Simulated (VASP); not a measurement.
# TaRu (P4/mmm) in VASP: further runs

Runs on TaRu. Level: PBEsol. Tasks: single point, relaxation of cell and atoms.

Everything below comes from runs of VASP 6.6.1. Logs are shortened: lines on timing, memory, paths and dates and some standing lists are left out, and cuts for length are marked.

## Step 1: The cell of the first run

Symmetry: P4/mmm, No. 123, tetragonal system. The conventional cell has a = 3.025 Å, b = 3.025 Å, c = 3.386 Å, α = 90.00°, β = 90.00°, γ = 90.00°. Ta (site symmetry 4/mmm) has 8 Ru at 2.73 Å and 6 Ta at 3.03 to 3.39 Å within 3.6 Å. Within 3.6 Å of Ru (site symmetry 4/mmm) lie 8 Ta at 2.73 Å and 6 Ru at 3.03 to 3.39 Å.

## Step 2: Single point, PBEsol

The input, INCAR:

```
ALGO = Normal
EDIFF = 1E-6
ENCUT = 520
GGA = PS
ISIF = 2
ISMEAR = -1
LASPH = True
LCHARG = False
LREAL = False
LWAVE = False
NBANDS = 20
NELM = 100
PREC = Accurate
SIGMA = 0.1
```

The input, KPOINTS:

```
k-points
0
Gamma
  12 12 12
```

The input, POSCAR:

```
TaRu
1.0
    3.0251571876      0.0000000000      0.0000000000
    0.0000000000      3.0251571876      0.0000000000
    0.0000000000      0.0000000000      3.3861682397
Ta Ru
1 1
Direct
    0.5000000000      0.5000000000      0.5000000000
    0.0000000000      0.0000000000      0.0000000000
```

Potentials or basis: VASP PAW PBE potentials, release 64 (Ta_pv, Ru_pv).

On the command line:

```
$ cat potpaw_PBE.64/Ta_pv/POTCAR potpaw_PBE.64/Ru_pv/POTCAR > POTCAR
$ mpirun -np 1 vasp_std > vasp.out
```

OUTCAR:

```text
EDIFF = 1E-6
   ENCUT = 520
   GGA = PS
   ISIF = 2
   ISMEAR = -1
   LASPH = True
   LREAL = False
   NELM = 100
   PREC = Accurate

 ion  position               nearest neighbor table
   1  0.500  0.500  0.500-   2 2.73   2 2.73   2 2.73   2 2.73   2 2.73   2 2.73   2 2.73   2 2.73

   2  0.000  0.000  0.000-   1 2.73   1 2.73   1 2.73   1 2.73   1 2.73   1 2.73   1 2.73   1 2.73

  LATTYP: Found a simple tetragonal cell.
 ALAT       =     3.0251571876
 C/A-ratio  =     1.1193362955

  Lattice vectors:

 A1 = (   3.0251571876,   0.0000000000,   0.0000000000)
 A2 = (   0.0000000000,   3.0251571876,   0.0000000000)
 A3 = (   0.0000000000,   0.0000000000,   3.3861682397)

Analysis of symmetry for initial positions (statically):
=====================================================================
 Subroutine PRICEL returns:
 Original cell was already a primitive cell.

 Routine SETGRP: Setting up the symmetry group for a
 simple tetragonal supercell.

 Subroutine GETGRP returns: Found 16 space group operations
 (whereof 16 operations were pure point group operations)
 out of a pool of 16 trial point group operations.

The static configuration has the point symmetry D_4h.

Analysis of symmetry for dynamics (positions and initial velocities):
=====================================================================
 Subroutine PRICEL returns:
 Original cell was already a primitive cell.

 Routine SETGRP: Setting up the symmetry group for a
 simple tetragonal supercell.

 Subroutine GETGRP returns: Found 16 space group operations
 (whereof 16 operations were pure point group operations)
 out of a pool of 16 trial point group operations.

The dynamic configuration has the point symmetry D_4h.

 Subroutine INISYM returns: Found 16 space group operations
 (whereof 16 operations are pure point group operations),
 and found     1 'primitive' translations

----------------------------------------------------------------------------------------

                                     Primitive cell

  volume of cell :      30.9888

  direct lattice vectors                    reciprocal lattice vectors
     3.025157188  0.000000000  0.000000000     0.330561335  0.000000000  0.000000000
     0.000000000  3.025157188  0.000000000     0.000000000  0.330561335  0.000000000
     0.000000000  0.000000000  3.386168240     0.000000000  0.000000000  0.295319054

  length of vectors
     3.025157188  3.025157188  3.386168240     0.330561335  0.330561335  0.295319054

  position of ions in fractional coordinates (direct lattice)
     0.500000000  0.500000000  0.500000000
     0.000000000  0.000000000  0.000000000

  ion indices of the primitive-cell ions
   primitive index   ion index
                 1           1
                 2           2

----------------------------------------------------------------------------------------

 KPOINTS: k-points

Automatic generation of k-mesh.
 Grid dimensions read from file:
 generate k-points for:   12   12   12

 Generating k-lattice:

  Cartesian coordinates                     Fractional coordinates (reciprocal lattice)
     0.027546778  0.000000000  0.000000000     0.083333333  0.000000000  0.000000000
     0.000000000  0.027546778  0.000000000     0.000000000  0.083333333  0.000000000
     0.000000000  0.000000000  0.024609921     0.000000000  0.000000000  0.083333333

  Length of vectors
     0.027546778  0.027546778  0.024609921

  Shift w.r.t. Gamma in fractional coordinates (k-lattice)
     0.000000000  0.000000000  0.000000000

 Subroutine IBZKPT returns following result:
 ===========================================

 Found    196 irreducible k-points:

 Following reciprocal coordinates:
            Coordinates               Weight
  0.000000  0.000000  0.000000      1.000000
  0.083333  0.000000  0.000000      4.000000
  0.166667  0.000000  0.000000      4.000000
  0.250000  0.000000  0.000000      4.000000
  0.333333  0.000000  0.000000      4.000000
  0.416667  0.000000  0.000000      4.000000
[... 16 lines left out ...]
  0.333333  0.333333  0.000000      4.000000
  0.416667  0.333333  0.000000      8.000000
 [... further k-points ...]
   k-points           NKPTS =    196   k-points in BZ     NKDIM =    196   number of bands    NBANDS=     20
   number of dos      NEDOS =    301   number of ions     NIONS =      2
   total plane-waves  NPLWV =  16128
   dimension x,y,z NGX =    24 NGY =   24 NGZ =   28
   dimension x,y,z NGXF=    48 NGYF=   48 NGZF=   56
   ions per type =               1   1
   NGX,Y,Z   is equivalent  to a cutoff of  13.19, 13.19, 13.75 a.u.
   NGXF,Y,Z  is equivalent  to a cutoff of  26.38, 26.38, 27.49 a.u.
 SYSTEM =  unknown system
   PREC   = accura    normal or accurate (medium, high low for compatibility)
   ISTART =      0    job   : 0-new  1-cont  2-samecut
   ICHARG =      2    charge: 1-file 2-atom 10-const
   ISPIN  =      1    spin polarized calculation?
   LNONCOLLINEAR =      F non collinear calculations
   LSORBIT =      F    spin-orbit coupling
   LASPH  =      T    aspherical Exc in radial PAW
   ENCUT  =  520.0 eV  38.22 Ry    6.18 a.u.   5.62  5.62  6.30*2*pi/ulx,y,z
   NELM   =    100;   NELMIN=  2; NELMDL= -5     # of ELM steps
   EDIFF  = 0.1E-05   stopping-criterion for ELM
   LREAL  =      F    real-space projection
   EDIFFG = 0.1E-04   stopping-criterion for IOM
   NSW    =      0    number of steps for IOM
   IBRION =     -1    ionic relax: 0-MD 1-quasi-New 2-CG
   NFREE  =      0    steps in history (QN), initial steepest desc. (CG)
   ISIF   =      2    stress and relaxation
   ISYM   =      2    0-nonsym 1-usesym 2-fastsym
   POTIM  = 0.5000    time-step for ionic-motion
   TEBEG  =    0.0;   TEEND  =   0.0 temperature during run
   PSTRESS=    0.0 pullay stress
   NELECT =      25.0000    total number of electrons
   NUPDOWN=      -1.0000    fix difference up-down
   EMIN   =  10.00;   EMAX   =-10.00  energy-range for DOS
   EFERMI =   0.00;   METHOD = LEGACY
   ISMEAR =    -1;   SIGMA  =   0.10  broadening in eV -4-tet -1-fermi 0-gaus
   EFERMI_NEDOS =   21; number of points for ismear=-14 and -15
   IALGO  =     38    algorithm
   IMIX   =      4    mixing-type and parameters
     AMIX     =   0.40;   BMIX     =  1.00
     AMIX_MAG =   1.60;   BMIX_MAG =  1.00
  volume/ion in A,a.u.               =      15.49       104.56
  Fermi-wavevector in a.u.,A,eV,Ry     =   1.524006  2.879954 31.600816  2.322594
  Thomas-Fermi vector in A             =   2.632372
   LORBIT       =      0    0 simple, 1 ext, 2 COOP (PROOUT), +10 PAW based schemes
   GGA     = PS    functional components
   LHFCALC =     F    Hartree Fock is set to
   AEXX    =    0.0000 exact exchange contribution
   IVDW    =     0    specifies the selected vdW correction
   LEPSILON=     F    determine dielectric tensor
   LRPA    =     F    only Hartree local field effects (RPA)
 non-spin polarized calculation
  energy-cutoff  :      520.00
  volume of cell :       30.99
 maximum number of plane-waves:       849
 NGX is ok and might be reduce to    24
   NGX = 11   NGY = 11   NGZ = 13

 number of electron      25.0000002 magnetization

 Free energy of the ion-electron system (eV)
  ---------------------------------------------------
  ext. energy  EPLUGINS =         0.00000000
  ---------------------------------------------------
  free energy    TOTEN  =       -23.32912600 eV

  energy without entropy =      -23.26490929  energy(sigma->0) =      -23.29701764

 E-fermi :   9.4168     XC(G=0): -13.5100

 val. band max:        9.4063898933   @ k =   0.4167   0.0833   0.1667
 cond. band min:       9.4178786683   @ k =   0.1667   0.0833   0.2500
 fundamental gap:      0.0114887751
 Fermi energy:         9.4168372698

 k-point     1 :       0.0000    0.0000    0.0000
  band No.  band energies     occupation
      1     -33.4965      2.00000
      2     -33.4346      2.00000
      3     -33.4346      2.00000
      4     -25.3279      2.00000
      5     -25.1717      2.00000
      6     -25.1717      2.00000
[... 12 lines left out ...]
     19      19.0200      0.00000
     20      19.0200      0.00000

 k-point     2 :       0.0833    0.0000    0.0000
  band No.  band energies     occupation
      1     -33.4942      2.00000
      2     -33.4460      2.00000
      3     -33.4330      2.00000
      4     -25.3277      2.00000
      5     -25.2079      2.00000
      6     -25.1704      2.00000
[... 12 lines left out ...]
     19      18.4404      0.00000
     20      19.6726      0.00000

 k-point     3 :       0.1667    0.0000    0.0000
  band No.  band energies     occupation
      1     -33.4880      2.00000
      2     -33.4771      2.00000
      3     -33.4285      2.00000
      4     -25.3273      2.00000
      5     -25.3056      2.00000
      6     -25.1668      2.00000
[... 12 lines left out ...]
     19      18.8652      0.00000
     20      19.9237      0.00000

 k-point     4 :       0.2500    0.0000    0.0000
  band No.  band energies     occupation
      1     -33.5193      2.00000
      2     -33.4796      2.00000
      3     -33.4225      2.00000
      4     -25.4366      2.00000
      5     -25.3267      2.00000
      6     -25.1619      2.00000
[... 12 lines left out ...]
     19      19.9238      0.00000
     20      20.8306      0.00000

 k-point     5 :       0.3333    0.0000    0.0000
  band No.  band energies     occupation
      1     -33.5612      2.00000
      2     -33.4711      2.00000
      3     -33.4164      2.00000
      4     -25.5650      2.00000
      5     -25.3262      2.00000
      6     -25.1570      2.00000
[... 12 lines left out ...]
     19      19.9236      0.00000
     20      22.6873      0.00000
[... 353 lines left out ...]
      6     -25.2996      2.00000
[... 12 lines left out ...]
     19      19.9213      0.00000
     20      21.2131      0.00000

 k-point    22 :       0.5000    0.2500    0.0000
  band No.  band energies     occupation
      1     -33.6043      2.00000
      2     -33.5090      2.00000
      3     -33.4528      2.00000
      4     -25.6351      2.00000
      5     -25.3703      2.00000
      6     -25.2976      2.00000
[... 12 lines left out ...]
     19      19.9218      0.00000
     20      21.4412      0.00000

 k-point    23 :       0.3333    0.3333    0.0000
  band No.  band energies     occupation
      1     -33.5632      2.00000
      2     -33.5538      2.00000
      3     -33.4538      2.00000
      4     -25.5147      2.00000
      5     -25.4816      2.00000
      6     -25.2943      2.00000
[... 12 lines left out ...]
     19      19.9091      0.00000
     20      20.2055      0.00000

 k-point    24 :       0.4167    0.3333    0.0000
  band No.  band energies     occupation
      1     -33.5929      2.00000
      2     -33.5577      2.00000
      3     -33.4496      2.00000
      4     -25.5793      2.00000
      5     -25.4811      2.00000
      6     -25.2864      2.00000
[... 12 lines left out ...]
     19      19.9178      0.00000
     20      20.3641      0.00000

 [... further k-points ...]

------------------------ aborting loop because EDIFF is reached ----------------------------------------

  FORCE on cell =-STRESS in cart. coord.  units (eV):
  Direction    XX          YY          ZZ          XY          YZ          ZX
  --------------------------------------------------------------------------------------
  -------------------------------------------------------------------------------------
  Total        0.0351889      0.0351889      0.0375678      0.0000000      0.0000000     -0.0000000
  in kB        1.8193297      1.8193297      1.9423270      0.0000000      0.0000000     -0.0000000
  external PRESSURE =       1.8603288 kB  Pullay stress =       0.0000000 kB

 VOLUME and BASIS-vectors are now :
 -----------------------------------------------------------------------------
  energy-cutoff  :      520.00
  volume of cell :       30.99
      direct lattice vectors                 reciprocal lattice vectors
     3.025157188  0.000000000  0.000000000     0.330561335  0.000000000  0.000000000
     0.000000000  3.025157188  0.000000000     0.000000000  0.330561335  0.000000000
     0.000000000  0.000000000  3.386168240     0.000000000  0.000000000  0.295319054

 POSITION                                       TOTAL-FORCE (eV/Angst)
 -----------------------------------------------------------------------------------
      1.51258      1.51258      1.69308         0.000000      0.000000      0.000000
      0.00000      0.00000      0.00000         0.000000      0.000000      0.000000
 -----------------------------------------------------------------------------------
    total drift:                                0.000000      0.000000     -0.000000

  FREE ENERGIE OF THE ION-ELECTRON SYSTEM (eV)
  ---------------------------------------------------
  free  energy   TOTEN  =       -23.3291259956 eV

  energy  without entropy=      -23.2649092940  energy(sigma->0) =      -23.29701764
```

Wall time 32 s (1 thread of Intel Xeon 6975P-C (Granite Rapids), shared host); peak memory 0.24 GiB.

What came out:

```
Free energy            : -23.3291 eV
Pressure               : 0.2 GPa
Band gap on the k mesh : zero (an odd number of electrons rules out a gap without spin polarisation)
```

Caveat: the PAW data sets were made with another functional, which shifts forces and pressure a little; spin-orbit coupling is left out, which moves the levels of the heavy elements.

## Step 3: Relaxation of cell and atoms, PBEsol

This run uses another cell than the first one, of 15.79 Å³/atom.

The input, INCAR:

```
PREC = Accurate ; ENCUT = 600
EDIFF = 1E-6 ; ISMEAR = -1
SIGMA = 0.1 ; LREAL = F
LASPH = T ; NELM = 100
ALGO = Normal ; ISIF = 3
LWAVE = F ; LCHARG = F
GGA = PS ; IBRION = 2
NSW = 100 ; EDIFFG = -0.002
```

The input, KPOINTS:

```
regular mesh
0
Gamma
  12 12 12
```

The input, POSCAR:

```
TaRu
1.0
    3.0530000000      0.0000000000      0.0000000000
    0.0000000000      3.0530000000      0.0000000000
    0.0000000000      0.0000000000      3.3890000000
Ta Ru
1 1
Direct
    0.5000000000      0.5000000000      0.5000000000
    0.0000000000      0.0000000000      0.0000000000
```

Potentials or basis: VASP PAW PBE potentials, release 64 (Ta_pv, Ru_pv).

On the command line:

```
$ cat potpaw_PBE.64/Ta_pv/POTCAR potpaw_PBE.64/Ru_pv/POTCAR > POTCAR
$ mpirun -np 1 vasp_std > vasp.out
```

Wall time 2.5 min (1 thread of Intel Xeon 6975P-C (Granite Rapids), shared host); peak memory 0.26 GiB.

The run converged. Its results:

| Quantity | Value |
| --- | --- |
| Free energy | -23.3301 eV |
| Relaxed volume | 15.51 Å³/atom |
| Relaxed cell | a = 3.026 Å, b = 3.026 Å, c = 3.387 Å, α = 90.00°, β = 90.00°, γ = 90.00° |
| Space group after relaxing (to 0.1 Å) | P4/mmm (No. 123) |
| Energy gained by relaxing | 4.9 meV/atom |
| Ionic steps | 11 |
| Pressure after relaxing | 0.0 GPa |
| Band gap on the k mesh | zero (an odd number of electrons rules out a gap without spin polarisation) |

The path:
```csv
step,energy change (eV),largest force (eV/Å),pressure (GPa),volume (Å³)
1,0.0000,0.0000,-4.90,31.59
2,0.0656,0.0000,16.05,29.43
3,-0.0093,0.0000,-0.04,31.01
4,-0.0094,0.0000,0.06,31.00
5,-0.0097,0.0000,0.03,31.01
6,-0.0098,0.0000,0.02,31.01
7,-0.0098,0.0000,0.01,31.01
8,-0.0098,0.0000,0.02,31.01
9,-0.0098,0.0000,0.02,31.01
10,-0.0098,0.0000,-0.04,31.02
11,-0.0098,0.0000,-0.01,31.01
```

Final structure:
```xyz
2
Lattice="3.0258 0.0000 0.0000 0.0000 3.0258 0.0000 0.0000 0.0000 3.3870" Properties=species:S:1:pos:R:3 pbc="T T T"
Ta    1.5129    1.5129    1.6935
Ru    0.0000    0.0000    0.0000
```

Levels at points of the mesh, in eV from the Fermi level:
| k point | band 9 | band 10 | band 11 | band 12 | band 13 | band 14 | band 15 | band 16 |
| --- | --- | --- | --- | --- | --- | --- | --- | --- |
| (0.00, 0.00, 0.00) | -5.74 | -2.39 | -2.39 | -1.45 | 0.41 | 1.88 | 4.48 | 4.60 |
| (0.50, 0.00, 0.00) | -3.63 | -2.64 | -2.09 | -1.98 | -1.19 | -0.73 | 0.52 | 1.81 |
| (0.50, 0.50, 0.00) | -4.68 | -4.68 | 0.35 | 1.26 | 1.49 | 1.49 | 3.15 | 4.83 |
| (0.00, 0.00, 0.50) | -3.98 | -2.60 | -1.79 | -1.79 | -0.78 | 0.02 | 0.89 | 0.89 |
| (0.50, 0.00, 0.50) | -3.48 | -3.46 | -0.90 | 0.60 | 0.65 | 0.70 | 1.06 | 4.40 |
| (0.50, 0.50, 0.50) | -3.43 | -3.30 | -2.57 | -2.57 | -0.35 | 0.38 | 3.79 | 5.37 |

Caveat: the PAW data sets were made with another functional, which shifts forces and pressure a little; spin-orbit coupling is left out, which moves the levels of the heavy elements.
